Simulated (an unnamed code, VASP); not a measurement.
# ZnBr2 in two plane-wave programs, part 2 of 2

One calculation is typed for both programs; each brings its own data sets. How far apart do they land? Of the first pair: The structure shown is the start of the unnamed-code relaxation below; VASP solves that cell, so the two are compared at the walk's first step.

VASP 6.6.1 and the unnamed code.

So far: Set-up; the unnamed code: relaxation, PBEsol with D3(BJ); VASP: single point, PBEsol with D3(BJ), start cell, pair 1.

## Step 3: VASP: single point, PBEsol with D3(BJ), start cell, pair 1 (continued)

Level of this step: VASP Kohn-Sham DFT of a periodic cell, PBEsol with D3(BJ), VASP PAW PBE potentials, recommended; plane waves and PAW (Br, Zn) (VASP).

Numbers of over 12 decimals in the logs are rounded to 6 here.

From OUTCAR (step 3):

```text
 ion  position               nearest neighbor table
   1  0.496  0.496  0.581-   3 2.42   3 2.86   3 2.86
   2  0.111  0.111  0.419-   3 2.42   3 2.86   3 2.86
   3  0.804  0.804  0.500-   2 2.42   1 2.42   1 2.86   2 2.86   1 2.86   2 2.86

----------------------------------------------------------------------------------------

  volume of cell :     242.1787

  direct lattice vectors                    reciprocal lattice vectors
     3.817125473  0.000000000  0.000000000     0.261977241 -0.104686793  0.000000000
     1.416430468  3.544597524  0.000000000     0.000000000  0.282119477  0.000000000
     0.000000000  0.000000000 17.899153723     0.000000000  0.000000000  0.055868563

 Following reciprocal coordinates:
            Coordinates               Weight
  0.000000  0.000000  0.000000      1.000000
  0.166667 -0.000000  0.000000      4.000000
  0.333333 -0.000000  0.000000      4.000000
  0.500000 -0.000000  0.000000      2.000000
  0.166667  0.166667  0.000000      2.000000
  0.333333  0.166667  0.000000      4.000000
  0.500000  0.166667  0.000000      4.000000
 -0.333333  0.166667  0.000000      4.000000
 -0.166667  0.166667  0.000000      2.000000
  0.333333  0.333333  0.000000      2.000000
  0.500000  0.333333  0.000000      4.000000
 -0.333333  0.333333  0.000000      2.000000
[...]
16       2.5219      0.00000
     17       3.0166      0.00000
     18       3.6013      0.00000
     19       4.0646      0.00000
     20       4.1723      0.00000

 k-point     4 :       0.5000   -0.0000    0.0000
  band No.  band energies     occupation
      1     -18.1789      2.00000
      2     -18.1571      2.00000
      3     -10.4096      2.00000
      4     -10.2840      2.00000
      5     -10.1523      2.00000
      6     -10.0691      2.00000
      7     -10.0327      2.00000
      8      -8.6996      2.00000
      9      -7.8118      2.00000
     10      -6.6609      2.00000
     11      -5.6304      2.00000
     12      -5.3118      2.00000
     13      -4.8846      2.00000
     14      -1.1524      0.00000
     15       1.3276      0.00000
     16       2.9858      0.00000
     17       3.3697      0.00000
     18       3.9614      0.00000
     19       4.6008      0.00000
     20       4.9350      0.00000

 k-point     5 :       0.1667    0.1667    0.0000
  band No.  band energies     occupation
      1     -18.6108      2.00000
      2     -18.0990      2.00000
      3     -10.4094      2.00000
      4     -10.2716      2.00000
      5     -10.2106      2.00000
      6     -10.1230      2.00000
      7     -10.1126      2.00000
      8      -8.1194      2.00000
      9      -6.3632      2.00000
     10      -5.8140      2.00000
     11      -5.6608      2.00000
     12      -5.2520      2.00000
     13      -5.1511      2.00000
     14      -0.7572      0.00000
     15       0.8264      0.00000
     16       2.1312      0.00000
     17       2.2915      0.00000
     18       2.4171      0.00000
     19       3.1130      0.00000
     20       4.1421      0.00000

 k-point     6 :       0.3333    0.1667    0.0000
  band No.  band energies     occupation
      1     -18.4077      2.00000
      2     -18.0510      2.00000
      3     -10.3807      2.00000
      4     -10.2383      2.00000
      5     -10.1540      2.00000
      6     -10.1343      2.00000
      7     -10.1166      2.00000
      8      -8.3461      2.00000
      9      -7.0003      2.00000
     10      -6.7803      2.00000
     11      -5.4650      2.00000
     12      -5.4283      2.00000
     13      -5.1994      2.00000
     14      -0.6622      0.00000
     15       1.4947      0.00000
     16       1.9645      0.00000
     17       2.9331      0.00000
     18       3.3068      0.00000
     19       3.9221      0.00000
     20       4.0478      0.00000

------------------------ aborting loop because EDIFF is reached ----------------------------------------

 Edisp (eV)   -0.41813

 E8    (eV) :    -0.2717

  FORCE on cell =-STRESS in cart. coord.  units (eV):
  Direction    XX          YY          ZZ          XY          YZ          ZX
  --------------------------------------------------------------------------------------
  augment    25.99121    26.00503    25.67396    -0.01729    -0.06755    -0.09968
  -------------------------------------------------------------------------------------
  Total      -1.84047    -2.08734    -0.68924     0.30889     0.07603     0.11225
  in kB     -12.17595   -13.80916    -4.55982     2.04354     0.50296     0.74261
  external pressure =      -10.18 kB  Pullay stress =        0.00 kB

 VOLUME and BASIS-vectors are now :
 -----------------------------------------------------------------------------
  energy-cutoff  :      520.00
  volume of cell :      242.18
      direct lattice vectors                 reciprocal lattice vectors
     3.817125473  0.000000000  0.000000000     0.261977241 -0.104686793  0.000000000
     1.416430468  3.544597524  0.000000000     0.000000000  0.282119477  0.000000000
     0.000000000  0.000000000 17.899153723     0.000000000  0.000000000  0.055868563

 POSITION                                       TOTAL-FORCE (eV/Angst)
 -----------------------------------------------------------------------------------
      2.59691      1.75884     10.39915         0.038660      0.026184     -0.234467
      0.58217      0.39429      7.50000        -0.038660     -0.026184      0.234467
      4.20632      2.84887      8.94958         0.000000      0.000000     -0.000000
 -----------------------------------------------------------------------------------
    total drift:                                0.000016      0.000011     -0.000001

  FREE ENERGIE OF THE ION-ELECTRON SYSTEM (eV)
  ---------------------------------------------------
  free  energy   TOTEN  =        -7.9546977018 eV

  energy  without entropy=       -7.9546977018  energy(sigma->0) =       -7.95469770

[... 7 further parts left out ...]
```

## Step 4: Side by side

Known differences besides the potentials themselves: the cutoff is 420 eV in the unnamed code and 520 eV in VASP; the unnamed code makes its cores anew for this functional, VASP keeps those of its PBE data sets. Total energies have different zeros and are not compared.

Forces (eV/Å; atoms numbered as in POSCAR):

| atom | unnamed code x, y, z | VASP x, y, z |
| --- | --- | --- |
| Br1 | 0.050, 0.034, -0.254 | 0.039, 0.026, -0.234 |
| Br2 | -0.050, -0.034, 0.254 | -0.039, -0.026, 0.234 |
| Zn3 | 0.000, 0.000, 0.000 | 0.000, 0.000, 0.000 |

The forces differ by 11 meV/Å r.m.s., which is 9.8 % of the r.m.s. force of 0.113 eV/Å (both taken over all components). Where the cell holds vacuum, a pressure given here is an average over it and none of the material.

## Step 5: unnamed code: relaxation, PBEsol with D3(BJ)

This run makes the geometry at which the two programs are then compared.

The structure compared here is the end of the unnamed-code relaxation.

This is the run of step 2 again, met here at its other cell.

## Step 6: VASP: single point, PBEsol with D3(BJ), cell relaxed in part, pair 2

The same cell, functional, mesh and smearing now go to VASP, with its own data sets.

INCAR

```
SYSTEM = ZnBr2
ALGO = Normal
EDIFF = 1E-6
ENCUT = 520
GGA = PS
ISIF = 2
ISMEAR = -1
IVDW = 12
LASPH = .TRUE.
LCHARG = .FALSE.
LREAL = .FALSE.
LWAVE = .FALSE.
NBANDS = 20
NELM = 80
PREC = Accurate
SIGMA = 0.02
```

POSCAR

```
ZnBr2
1.0
    3.6672298572      0.2619877581      0.0000000000
    1.6040911688      3.3081874090      0.0000000000
    0.0000000000      0.0000000000     17.8991537227
Br Zn
2 1
Direct
    0.4703312329      0.4703312329      0.5826059855
    0.1371099931      0.1371099931      0.4173940145
    0.8037206130      0.8037206130      0.5000000000
```

KPOINTS

```
k-points
0
G
  6 6 1
  0 0 0
```

PAW data sets: Br and Zn (PBE family, release 64).

Run with:

```sh
mpirun -np 1 vasp_std > vasp.out
```

The log of the run:

```text
[banner, memory and clock lines left out]
POSCAR found type information on POSCAR BrZn
[...]
[... a notice as in an earlier step ...]

 LDA part: xc-table for (Slater+PW92), standard interpolation
 POSCAR, INCAR and KPOINTS ok, starting setup
[...]
entering main loop
N       E                     dE             d eps       ncg     rms          rms(c)
DAV:   1     0.185186186494E+03    0.18519E+03   -0.10204E+04   520   0.105E+03
DAV:   2     0.144679414087E+02   -0.17072E+03   -0.16477E+03   716   0.228E+02
DAV:   3    -0.751616960207E+01   -0.21984E+02   -0.21890E+02   620   0.858E+01
DAV:   4    -0.803053074787E+01   -0.51436E+00   -0.51390E+00   620   0.148E+01
[...]
DAV:  16    -0.769627846871E+01   -0.10729E-04   -0.77788E-07   488   0.331E-03    0.119E-03
DAV:  17    -0.769628108268E+01   -0.26140E-05   -0.16400E-07   568   0.192E-03    0.709E-04
DAV:  18    -0.769628175088E+01   -0.66820E-06   -0.30674E-08   528   0.245E-03
   1 F= -.81768188E+01 E0= -.81768188E+01  d E =-.502829E-11
```

Hardware: 1 MPI rank of an x86-64 processor (model not recorded), shared host.

Parts of OUTCAR (step 6):

```text
 Edisp (eV)   -0.48054

 POSITION                                       TOTAL-FORCE (eV/Angst)
 -----------------------------------------------------------------------------------
      2.47927      1.67916     10.42815         0.000762      0.000516      0.016691
      0.72275      0.48951      7.47100        -0.000762     -0.000516     -0.016691
      4.23667      2.86942      8.94958         0.000000     -0.000000      0.000000
 -----------------------------------------------------------------------------------
    total drift:                               -0.000010     -0.000006     -0.000000

  FREE ENERGIE OF THE ION-ELECTRON SYSTEM (eV)
  ---------------------------------------------------
  free  energy   TOTEN  =        -8.1768187668 eV

  energy  without entropy=       -8.1768187668  energy(sigma->0) =       -8.17681877
```

## Step 7: Side by side

What differs besides the data sets and the points named for the pairs above, as far as they apply: the unnamed code's pressure holds a Pulay correction, VASP's none. Total energies have different zeros and are not compared.

The two programs side by side:

| quantity | unnamed code | VASP | difference |
| --- | --- | --- | --- |
| pressure (GPa) | -0.01 | 0.04 | -0.05 |
| gap on the k mesh (eV) | 3.464 | 3.456 | +0.008 |

The largest component of a force difference here is 22 meV/Å. A gap on the mesh is an upper bound, since the band edges may lie between its points. Where the cell holds vacuum, a pressure given here is an average over it and none of the material.

## Step 8: Results

```yaml
r_m_s_force_difference_single_point_pbesol_with_d3_bj_start_cell_pair_1: 11 meV/Å
difference_in_gap_on_the_k_mesh_single_point_pbesol_with_d3_bj_cell_relaxed_in_part_pair_2: 0.0084 eV
r_m_s_force_difference_single_point_pbesol_with_d3_bj_cell_relaxed_in_part_pair_2: 11 meV/Å
```

The r.m.s. force difference is 11 meV/Å (single point, PBEsol with D3(BJ), start cell, pair 1), within the 12 meV/Å picked in this series as the mark of a large difference. Such differences can come from data sets, numerical settings and the points named under the comparisons, not from the functional's error against experiment.

[Lines on the potential files, build, host, timing and source positions are cut from VASP's logs without a mark.]

[Logs are printed without paths, hosts, clocks, repeated set-up lines and the standing remarks that a program may print on its own settings, such as how far it seeks lower states.]

[Hosts, paths, dates, database ids (printed as entryN), source tags and the programs' standing remarks are cut or masked in the printed files.]

[VASP runs that did not converge can be left out without a line of their own.]
